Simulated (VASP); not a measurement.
# BaF2 (Frankdicksonite) with SCAN: from relaxation to properties, part 6 of 6

What structure does BaF2 (Frankdicksonite) take at this level, and what are its properties? The start is a cell from a database of measured crystal structures.

VASP 6.6.1; SCAN; plane waves and PAW (Ba_sv, F).

So far, gap on the k-mesh (eV): step 2 (full relaxation (SCAN)) 7.20; step 5 (density of states (SCAN)) 7.21. The relaxed cell has a = 6.212 Å (conventional setting).

### 8. Field gradients at the nuclei (SCAN)

Field gradients probe how far the charge around each nucleus departs from cubic symmetry; LASPH keeps the non-spherical terms inside the spheres.

The input, INCAR:

```
SYSTEM = BaF2
PREC = Accurate
ENCUT = 520
EDIFF = 1E-07
NELM = 100
ISMEAR = 0
SIGMA = 0.05
LREAL = .FALSE.
ALGO = Normal
METAGGA = SCAN
LASPH = .TRUE.
NBANDS = 18
LORBIT = 11
LWAVE = .FALSE.
LCHARG = .FALSE.
KPAR = 2
LEFG = .TRUE.
```

The input, POSCAR:

```
BaF2
1.0
    0.0000000000      3.1057688478      3.1057688478
    3.1057688478      0.0000000000      3.1057688478
    3.1057688478      3.1057688478      0.0000000000
Ba F
1 2
Direct
    0.0000000000      0.0000000000      0.0000000000
    0.2500000000      0.2500000000      0.2500000000
    0.7500000000      0.7500000000      0.7500000000
```

The input, KPOINTS:

```
Automatic mesh
0
Gamma
8 8 8
0 0 0
```

The projector-augmented-wave data sets are Ba_sv and F (PBE family, release 64).

Run with:

```bash
mpirun -np 2 vasp_std
```

The log of the run:

```text
[... set-up lines as in an earlier step ...]
 entering main loop
       N       E                     dE             d eps       ncg     rms          rms(c)
[... 16 cycles as in an earlier step ...]
DAV:  17    -0.589420676370E+02   -0.17182E-06   -0.17090E-07   856   0.336E-03    0.630E-04
DAV:  18    -0.589420676616E+02   -0.24614E-07   -0.16611E-08   546   0.106E-03
ion   1
     0.0000000    -0.0000000    -0.0000000    -0.0000000     0.0000000     0.0000000
     0.0000600    -0.0000000    -0.0000000    -0.0000000     0.0000000     0.0000000
     0.0000826    -0.0000000    -0.0000000    -0.0000000     0.0000000     0.0000000
     0.0001137    -0.0000000    -0.0000000    -0.0000000     0.0000000     0.0000000
     0.0001566    -0.0000000    -0.0000000    -0.0000000     0.0000000     0.0000000

     0.0000000    -0.0000000    -0.0000000    -0.0000000    -0.0000000     0.0000000
     0.0000600    -0.0000000    -0.0000000    -0.0000000    -0.0000000     0.0000000
     0.0000826    -0.0000000    -0.0000000    -0.0000000    -0.0000000     0.0000000
     0.0001137    -0.0000000    -0.0000000    -0.0000000    -0.0000000     0.0000000
     0.0001566    -0.0000000    -0.0000000    -0.0000000    -0.0000000     0.0000000

ion   2
     0.0000000     0.0000000     0.0000000     0.0000000     0.0000000    -0.0000000
     0.0000310     0.0000000     0.0000000     0.0000000     0.0000000    -0.0000000
     0.0000427     0.0000000     0.0000000     0.0000000     0.0000000    -0.0000000
     0.0000588     0.0000000     0.0000000     0.0000000     0.0000000    -0.0000000
     0.0000810     0.0000000     0.0000000     0.0000000     0.0000000    -0.0000000

     0.0000000     0.0000000     0.0000000     0.0000000     0.0000000    -0.0000000
     0.0000310     0.0000000     0.0000000     0.0000000     0.0000000    -0.0000000
     0.0000427     0.0000000     0.0000000     0.0000000     0.0000000    -0.0000000
     0.0000588     0.0000000     0.0000000     0.0000000     0.0000000    -0.0000000
     0.0000810     0.0000000     0.0000000     0.0000000     0.0000000    -0.0000000

ion   3
     0.0000000    -0.0000000     0.0000000     0.0000000     0.0000000    -0.0000000
     0.0000310    -0.0000000     0.0000000     0.0000000     0.0000000    -0.0000000
     0.0000427    -0.0000000     0.0000000     0.0000000     0.0000000    -0.0000000
     0.0000588    -0.0000000     0.0000000     0.0000000     0.0000000    -0.0000000
     0.0000810    -0.0000000     0.0000000     0.0000000     0.0000000    -0.0000000

     0.0000000    -0.0000000     0.0000000     0.0000000     0.0000000    -0.0000000
     0.0000310    -0.0000000     0.0000000     0.0000000     0.0000000    -0.0000000
     0.0000427    -0.0000000     0.0000000     0.0000000     0.0000000    -0.0000000
     0.0000588    -0.0000000     0.0000000     0.0000000     0.0000000    -0.0000000
     0.0000810    -0.0000000     0.0000000     0.0000000     0.0000000    -0.0000000

   1 F= -.58942068E+02 E0= -.58942068E+02  d E =-.211429E-21
```

The job ended after 3.4 min (2 MPI ranks of AMD EPYC 7R43, shared host; peak memory 0.37 GiB; 6.7 min of CPU time).

From OUTCAR (step 8):

```text
   NELECT =      24.0000    total number of electrons

 E-fermi :  -2.3138

 k-point     1 :       0.0000    0.0000    0.0000
  band No.  band energies     occupation
    ...
      8      -4.1006      2.00000
      9      -4.1006      2.00000
     10      -2.7205      2.00000
     11      -2.7205      2.00000
     12      -2.7205      2.00000
     13       4.5620      0.00000
     14       7.2278      0.00000
     15       7.2278      0.00000
     16       9.6073      0.00000
     17       9.6073      0.00000
    ...

  Total       -0.0070489     -0.0070489     -0.0070489      0.0000000      0.0000000     -0.0000000
  in kB       -0.1884927     -0.1884927     -0.1884927      0.0000000      0.0000000     -0.0000000
  external PRESSURE =      -0.1884927 kB  Pullay stress =       0.0000000 kB

 POSITION                                       TOTAL-FORCE (eV/Angst)
 -----------------------------------------------------------------------------------
      0.00000      0.00000      0.00000         0.000000     -0.000000      0.000000
      1.55288      1.55288      1.55288         0.000000      0.000000     -0.000000
      4.65865      4.65865      4.65865        -0.000000      0.000000      0.000000
 -----------------------------------------------------------------------------------
    total drift:                                0.000000      0.000000      0.000000

  FREE ENERGIE OF THE ION-ELECTRON SYSTEM (eV)
  ---------------------------------------------------
  free  energy   TOTEN  =       -58.9420676616 eV

  energy  without entropy=      -58.9420676616  energy(sigma->0) =      -58.94206766

 Electric field gradients after diagonalization (V/A^2)
 (convention: |V_zz| > |V_xx| > |V_yy|)
----------------------------------------------------------------------
 ion       V_xx      V_yy      V_zz     asymmetry (V_yy - V_xx)/ V_zz
----------------------------------------------------------------------
   1      -0.000    -0.000     0.000       0.000
   2       0.004     0.004    -0.008       0.000
   3       0.004     0.004    -0.008       0.000
----------------------------------------------------------------------

[... 9 parts as in an earlier step ...]

[... 8 further parts left out ...]
```

Numbers from this step:

| Item | Value |
| --- | --- |
| SCF cycles | 18 |
| irreducible k-points | 29 |
| free energy (TOTEN) | -58.9421 eV |
| Fermi energy | -2.314 eV |
| pressure | -0.01885 GPa |
| valence top at k | -0.25, 0.25, 0 |
| gap on the k-mesh | 7.202 eV |
| least direct gap on the k-mesh | 7.283 eV |

Electric field gradients, by row:

| atom | Vxx (V/Å²) | Vyy (V/Å²) | Vzz (V/Å²) | asymmetry |
| --- | --- | --- | --- | --- |
| Ba1 | 0 | 0 | 0 | - |
| F2 | 0.004 | 0.004 | -0.008 | - |
| F3 | 0.004 | 0.004 | -0.008 | - |

All gradients vanish within the noise.

The run ends at a pressure of -0.02 GPa.

### 9. What came out

```yaml
relaxed_volume: 19.97 Å³/atom
relaxed_conventional_cell_a_b_c: 6.212, 6.212, 6.212 Å
space_group_after_relaxing_within_0p02_a: Fm-3m (No. 225)
band_gap: 7.20 eV, indirect (least direct gap of that run 7.28 eV)
gap_among_the_points_of_the_dos_mesh_alone_an_upper_bound: 7.21 eV
highest_zone_centre_mode: 248 cm⁻¹
static_dielectric_constant_from_modes_and_born_charges_mean: 7.43
lo_mode_by_the_lyddane_sachs_teller_relation: 342 cm⁻¹
electronic_dielectric_constant_mean: 2.27
largest_field_gradient_vzz: zero within the noise on all sites
```

**Reading.** With SCAN, BaF2 (Frankdicksonite) relaxes to 19.97 Å³/atom in space group Fm-3m (held by the symmetry of the run) and has an indirect gap of 7.20 eV. Against the listed cell the volume lies +0.6 %. Band structure (SCAN): The path shows an indirect gap of 7.20 eV (valence top between K and Γ, conduction bottom at Γ). The least direct gap is 7.28 eV. Zone-centre phonons (SCAN): The highest mode in this list at Γ, 247.7 cm⁻¹, is mostly motion of F (100 % of the kinetic energy). Dielectric tensor and Born charges (SCAN): The electronic dielectric tensor with local fields is isotropic, 2.27. Dielectric tensor and Born charges (SCAN): Mean Born effective charge: Ba1 2.59, F2 -1.29 e. Spin-orbit coupling is left out, and with elements this heavy it would split and shift bands near the edges, and it can change the kind of a small gap. Modes at Γ alone can't show that the crystal is stable at other wave vectors, and the LO-TO splitting is not included. No search among competing phases was made, and a listed structure need not be the one stable at ambient conditions. All values are for a static lattice at zero temperature.

[Lines on the potential files, build, host, timing and source positions are cut from VASP's logs without a mark.]

[Logs are printed without paths, hosts, clocks, repeated set-up lines and the standing remarks that a program may print on its own settings, such as how far it seeks lower states.]

[Hosts, paths, dates, database ids (printed as entryN), source tags and the programs' standing remarks are cut or masked in the printed files.]

[A measured line is paired with the nearest computed mode of its activity, which favours agreement.]

[In band tables of VASP the shares of atoms and orbitals are scaled to a sum of 1 inside the atoms' spheres.]
